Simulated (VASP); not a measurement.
# Cd3Ir (Pm-3m) in VASP: further runs, part 2 of 2

VASP 6.6.1. The steps go on from the part before.

### 3 Single point, BLYP+D3(BJ)

This run uses another cell than the first one, of 17.91 Å³/atom.

Input file INCAR:

```
AGGAC    = 1.0          
AGGAX    = 1.0          
ALDAC    = 0.0          
ALDAX    = 1.0          
ALGO     = Normal         # electronic algorithm
EDIFF    = 1E-6           # SCF threshold, eV
ENCUT    = 630            # plane-wave cutoff, eV
GGA      = B5             # functional
GGA_COMPAT= F            
ISIF     = 2              # what is computed and relaxed
ISMEAR   = -1             # smearing method
IVDW     = 12             # dispersion correction
LASPH    = T              # aspherical terms in the spheres
LCHARG   = F              # write CHGCAR
LREAL    = F              # projectors in reciprocal space
LWAVE    = F              # write WAVECAR
NBANDS   = 46             # bands
NELM     = 120            # most SCF steps
PREC     = Accurate       # precision mode
SIGMA    = 0.05           # smearing width, eV
VDW_A1   = 0.4298       
VDW_A2   = 4.2359       
VDW_S6   = 1.0          
VDW_S8   = 2.6996
```

Input file KPOINTS:

```
k-points
0
Gamma
  5 5 5
```

Input file POSCAR:

```
Cd3Ir
1.0
    4.1534835386      0.0000000000      0.0000000000
    0.0000000000      4.1534835386      0.0000000000
    0.0000000000      0.0000000000      4.1534835386
Cd Ir
3 1
Direct
    0.0000000000      0.5000000000      0.5000000000
    0.5000000000      0.0000000000      0.5000000000
    0.5000000000      0.5000000000      0.0000000000
    0.0000000000      0.0000000000      0.0000000000
```

Potentials or basis: VASP PAW PBE potentials, release 64 (Cd_sv_GW, Ir_sv_GW).

Command:

```console
cat potpaw_PBE.64/Cd_sv_GW/POTCAR potpaw_PBE.64/Ir_sv_GW/POTCAR > POTCAR
mpirun -np 1 vasp_std > vasp.out
```

It took 66 s on 1 thread of AMD EPYC 9R45 (Zen 5), shared host; peak memory 0.21 GiB.

Results (log left out):

```
Free energy                : -12.9446 eV
Pressure                   : 0.1 GPa
Band gap on the k mesh     : zero (an odd number of electrons rules out a gap without spin polarisation)
Dispersion energy per atom : -1.259 eV
```

Levels at points of the mesh, in eV from the Fermi level:
```csv
k point,band 34,band 35,band 36,band 37,band 38,band 39,band 40,band 41,band 42,band 43
"(0.00, 0.00, 0.00)",-2.32,-1.11,-1.11,-1.11,-0.31,-0.31,-0.31,3.52,4.62,4.62
```

Caveat: the dispersion term is far too large for a dense solid, which distorts pressure and volume; the PAW data sets were made with another functional, which shifts forces and pressure a little; spin-orbit coupling is left out, which moves the levels of the heavy elements.

### 4 Relaxation of cell and atoms, BLYP+D3(BJ)

This run uses another cell than the first one, of 18.74 Å³/atom.

Input file INCAR:

```
PREC = Accurate
ENCUT = 630
EDIFF = 1E-7
ISMEAR = -1
SIGMA = 0.05
LREAL = F
LASPH = T
NELM = 120
ALGO = Normal
ISIF = 3
LWAVE = F
LCHARG = F
GGA = B5
ALDAX = 1.0
AGGAX = 1.0
AGGAC = 1.0
ALDAC = 0.0
IVDW = 12
VDW_S6 = 1.0
VDW_S8 = 2.6996
VDW_A1 = 0.4298
VDW_A2 = 4.2359
IBRION = 2
NSW = 80
EDIFFG = -0.01
GGA_COMPAT = F
NELMIN = 4
```

Input file KPOINTS:

```
regular mesh
0
Gamma
  5 5 5
```

Input file POSCAR:

```
Cd3Ir
1.0
    4.2167040000      0.0000000000      0.0000000000
    0.0000000000      4.2167040000      0.0000000000
    0.0000000000      0.0000000000      4.2167040000
Cd Ir
3 1
Direct
    0.0000000000      0.5000000000      0.5000000000
    0.5000000000      0.0000000000      0.5000000000
    0.5000000000      0.5000000000      0.0000000000
    0.0000000000      0.0000000000      0.0000000000
```

Command:

```console
cat potpaw_PBE.64/Cd_sv_GW/POTCAR potpaw_PBE.64/Ir_sv_GW/POTCAR > POTCAR
mpirun -np 1 vasp_std > vasp.out
```

It took 4.2 min on 1 thread of Intel Xeon Platinum 8488C (Sapphire Rapids), shared host; peak memory 0.25 GiB.

The run converged. Its results:

- Free energy: -12.9502 eV
- Relaxed volume: 17.96 Å³/atom
- Relaxed cell: a = 4.157 Å, b = 4.157 Å, c = 4.157 Å, α = 90.00°, β = 90.00°, γ = 90.00°
- Space group after relaxing (to 0.1 Å): Pm-3m (No. 221)
- Energy gained by relaxing: 12.0 meV/atom
- Ionic steps: 3
- Pressure after relaxing: -0.1 GPa
- Band gap on the k mesh: zero (an odd number of electrons rules out a gap without spin polarisation)
- Dispersion energy per atom: -1.255 eV

Step by step:
| step | energy change (eV) | largest force (eV/Å) | pressure (GPa) | volume (Å³) |
| --- | --- | --- | --- | --- |
| 1 | 0.0000 | 0.0000 | -4.71 | 74.98 |
| 2 | -0.0066 | 0.0000 | 5.12 | 69.15 |
| 3 | -0.0480 | 0.0000 | -0.05 | 71.86 |

Final structure:
```
Cd Ir
1.0
     4.15746    0.00000    0.00000
     0.00000    4.15746    0.00000
     0.00000    0.00000    4.15746
Cd Ir
3 1
Direct
  0.00000 0.50000 0.50000
  0.50000 0.00000 0.50000
  0.50000 0.50000 0.00000
  0.00000 0.00000 0.00000
```

Levels at points of the mesh, in eV from the Fermi level:
```tsv
k point	band 35	band 36	band 37	band 38	band 39	band 40	band 41	band 42
(0.00, 0.00, 0.00)	-1.10	-1.10	-1.10	-0.30	-0.30	-0.30	3.50	4.60
```

Caveat: the dispersion term is far too large for a dense solid, which distorts pressure and volume; the PAW data sets were made with another functional, which shifts forces and pressure a little; spin-orbit coupling is left out, which moves the levels of the heavy elements.

### 5 Relaxation of cell and atoms, PBEsol+D3(BJ)

This run uses another cell than the first one, of 18.74 Å³/atom.

Input file INCAR:

```
  PREC = Accurate
  ENCUT = 630
  EDIFF = 1E-7
  ISMEAR = -1
  SIGMA = 0.05
  LREAL = F
  LASPH = T
  NELM = 120
  ALGO = Normal
  ISIF = 3
  LWAVE = F
  LCHARG = F
  GGA = PS
  IVDW = 12
  IBRION = 2
  NSW = 80
  EDIFFG = -0.01
  GGA_COMPAT = F
  NELMIN = 4
```

Input file KPOINTS:

```
Automatic mesh
0
Gamma
  5 5 5
```

POSCAR is that of step 4.

Command:

```console
cat potpaw_PBE.64/Cd_sv_GW/POTCAR potpaw_PBE.64/Ir_sv_GW/POTCAR > POTCAR
mpirun -np 1 vasp_std > vasp.out
```

It took 3.9 min on 1 thread of Intel Xeon Platinum 8259CL at 2.50GHz (Skylake/Cascade Lake), shared host; peak memory 0.26 GiB.

It converged, with:

```yaml
Free_energy: -16.0491 eV
Relaxed_volume: 16.91 Å³/atom
Relaxed_cell: a = 4.075 Å, b = 4.075 Å, c = 4.075 Å, α = 90.00°, β = 90.00°, γ = 90.00°
Space_group_after_relaxing_to_0.1_Å: Pm-3m (No. 221)
Energy_gained_by_relaxing: 74.9 meV/atom
Ionic_steps: 4
Pressure_after_relaxing: 0.0 GPa
Band_gap_on_the_k_mesh: zero (an odd number of electrons rules out a gap without spin polarisation)
Dispersion_energy_per_atom: -0.549 eV
```

The path:
```csv
step,energy change (eV),largest force (eV/Å),pressure (GPa),volume (Å³)
1,0.0000,0.0000,-11.85,74.98
2,0.0863,0.0000,20.43,60.91
3,-0.2994,0.0000,-0.31,67.80
4,-0.2996,0.0000,-0.01,67.66
```

Final structure:
```yaml
crystal:
  lattice:
    - [4.07480, 0.00000, 0.00000]
    - [0.00000, 4.07480, 0.00000]
    - [0.00000, 0.00000, 4.07480]
  atoms:
    - { symbol: Cd, position: [0.00000, 0.50000, 0.50000] }
    - { symbol: Cd, position: [0.50000, 0.00000, 0.50000] }
    - { symbol: Cd, position: [0.50000, 0.50000, 0.00000] }
    - { symbol: Ir, position: [0.00000, 0.00000, 0.00000] }
```

Levels at points of the mesh, in eV from the Fermi level:
```
           k point  band 34  band 35  band 36  band 37  band 38  band 39  band 40  band 41  band 42  band 43
(0.00, 0.00, 0.00)    -2.40    -1.12    -1.12    -1.12    -0.55    -0.55    -0.55     3.78     5.22     5.22
```

Caveat: the PAW data sets were made with another functional, which shifts forces and pressure a little; spin-orbit coupling is left out, which moves the levels of the heavy elements.

### 6 Relaxation of cell and atoms, LDA

This run uses another cell than the first one, of 18.74 Å³/atom.

Input file INCAR:

```
SYSTEM = Cd3Ir
PREC     = Accurate       ! precision mode
ENCUT    = 630            ! plane-wave cutoff, eV
EDIFF    = 1E-7           ! SCF threshold, eV
ISMEAR   = -1             ! smearing method
SIGMA    = 0.05           ! smearing width, eV
LREAL    = .False.        ! projectors in reciprocal space
LASPH    = .True.         ! aspherical terms in the spheres
NELM     = 120            ! most SCF steps
ALGO     = Normal         ! electronic algorithm
ISIF     = 3              ! what is computed and relaxed
LWAVE    = .False.        ! write WAVECAR
LCHARG   = .False.        ! write CHGCAR
IBRION   = 2              ! ionic algorithm
NSW      = 80             ! ionic steps
EDIFFG   = -0.01          ! ionic threshold
GGA_COMPAT= .False.      
NELMIN   = 4
```

Input file KPOINTS:

```
Automatic mesh
0
Gamma
  5 5 5
  0 0 0
```

POSCAR is that of step 5.

Potentials or basis: VASP PAW LDA potentials, release 64 (Cd_sv_GW, Ir_sv_GW).

Command:

```console
cat potpaw_LDA.64/Cd_sv_GW/POTCAR potpaw_LDA.64/Ir_sv_GW/POTCAR > POTCAR
mpirun -np 1 vasp_std > vasp.out
```

It took 2.3 min on 1 thread of AMD EPYC 9R45 (Zen 5), shared host; peak memory 0.18 GiB.

The run converged. Its results:

- Free energy: -15.3381 eV
- Relaxed volume: 17.04 Å³/atom
- Relaxed cell: a = 4.085 Å, b = 4.085 Å, c = 4.085 Å, α = 90.00°, β = 90.00°, γ = 90.00°
- Space group after relaxing (to 0.1 Å): Pm-3m (No. 221)
- Energy gained by relaxing: 64.3 meV/atom
- Ionic steps: 4
- Pressure after relaxing: 0.0 GPa
- Band gap on the k mesh: zero (an odd number of electrons rules out a gap without spin polarisation)

Step by step:
| step | energy change (eV) | largest force (eV/Å) | pressure (GPa) | volume (Å³) |
| --- | --- | --- | --- | --- |
| 1 | 0.0000 | 0.0000 | -11.04 | 74.98 |
| 2 | 0.0741 | 0.0000 | 18.43 | 61.81 |
| 3 | -0.2571 | 0.0000 | -0.28 | 68.30 |
| 4 | -0.2572 | 0.0000 | 0.00 | 68.17 |

Final structure:
```cif
data_structure
_symmetry_space_group_name_H-M 'P 1'
_symmetry_Int_Tables_number 1
_cell_length_a 4.0851
_cell_length_b 4.0851
_cell_length_c 4.0851
_cell_angle_alpha 90.000
_cell_angle_beta 90.000
_cell_angle_gamma 90.000
_cell_volume 68.17
loop_
_atom_site_label
_atom_site_type_symbol
_atom_site_fract_x
_atom_site_fract_y
_atom_site_fract_z
_atom_site_occupancy
Cd1 Cd 0.00000 0.50000 0.50000 1
Cd2 Cd 0.50000 0.00000 0.50000 1
Cd3 Cd 0.50000 0.50000 0.00000 1
Ir1 Ir 0.00000 0.00000 0.00000 1
```

Levels at points of the mesh, in eV from the Fermi level:
```tsv
k point	band 36	band 37	band 38	band 39	band 40	band 41
(0.00, 0.00, 0.00)	-1.13	-1.13	-0.53	-0.53	-0.53	3.79
```

Caveat: spin-orbit coupling is left out, which moves the levels of the heavy elements.

### 7 Overview

| task | level | potentials or basis | cell | gap on the mesh (eV) | pressure (GPa) | relaxed volume (Å³/atom) |
| --- | --- | --- | --- | --- | --- | --- |
| single point | LDA | VASP PAW LDA potentials, release 64 (Cd_sv_GW, Ir_sv_GW) | a = 4.081 Å, 4 atoms | none | 0.1 | - |
| single point | BLYP+D3(BJ) | VASP PAW PBE potentials, release 64 (Cd_sv_GW, Ir_sv_GW) | a = 4.153 Å, 4 atoms | none | 0.1 | - |
| relaxation of cell and atoms | BLYP+D3(BJ) | VASP PAW PBE potentials, release 64 (Cd_sv_GW, Ir_sv_GW) | relaxed from a = 4.217 Å, 4 atoms | none | -0.1 | 17.96 |
| relaxation of cell and atoms | PBEsol+D3(BJ) | VASP PAW PBE potentials, release 64 (Cd_sv_GW, Ir_sv_GW) | relaxed from a = 4.217 Å, 4 atoms | none | 0.0 | 16.91 |
| relaxation of cell and atoms | LDA | VASP PAW LDA potentials, release 64 (Cd_sv_GW, Ir_sv_GW) | relaxed from a = 4.217 Å, 4 atoms | none | 0.0 | 17.04 |

Alike in all rows: no spin polarisation; k mesh 5 × 5 × 5; cutoff (eV) 630; smearing fermi-dirac 0.05 eV.

Caveats: spin-orbit coupling is left out, which moves the levels of the heavy elements; the PAW data sets were made with another functional, which shifts forces and pressure a little (at least some runs); the dispersion term is far too large for a dense solid, which distorts pressure and volume (at least some runs).

Absolute energies hang on the potentials; compare differences alone.
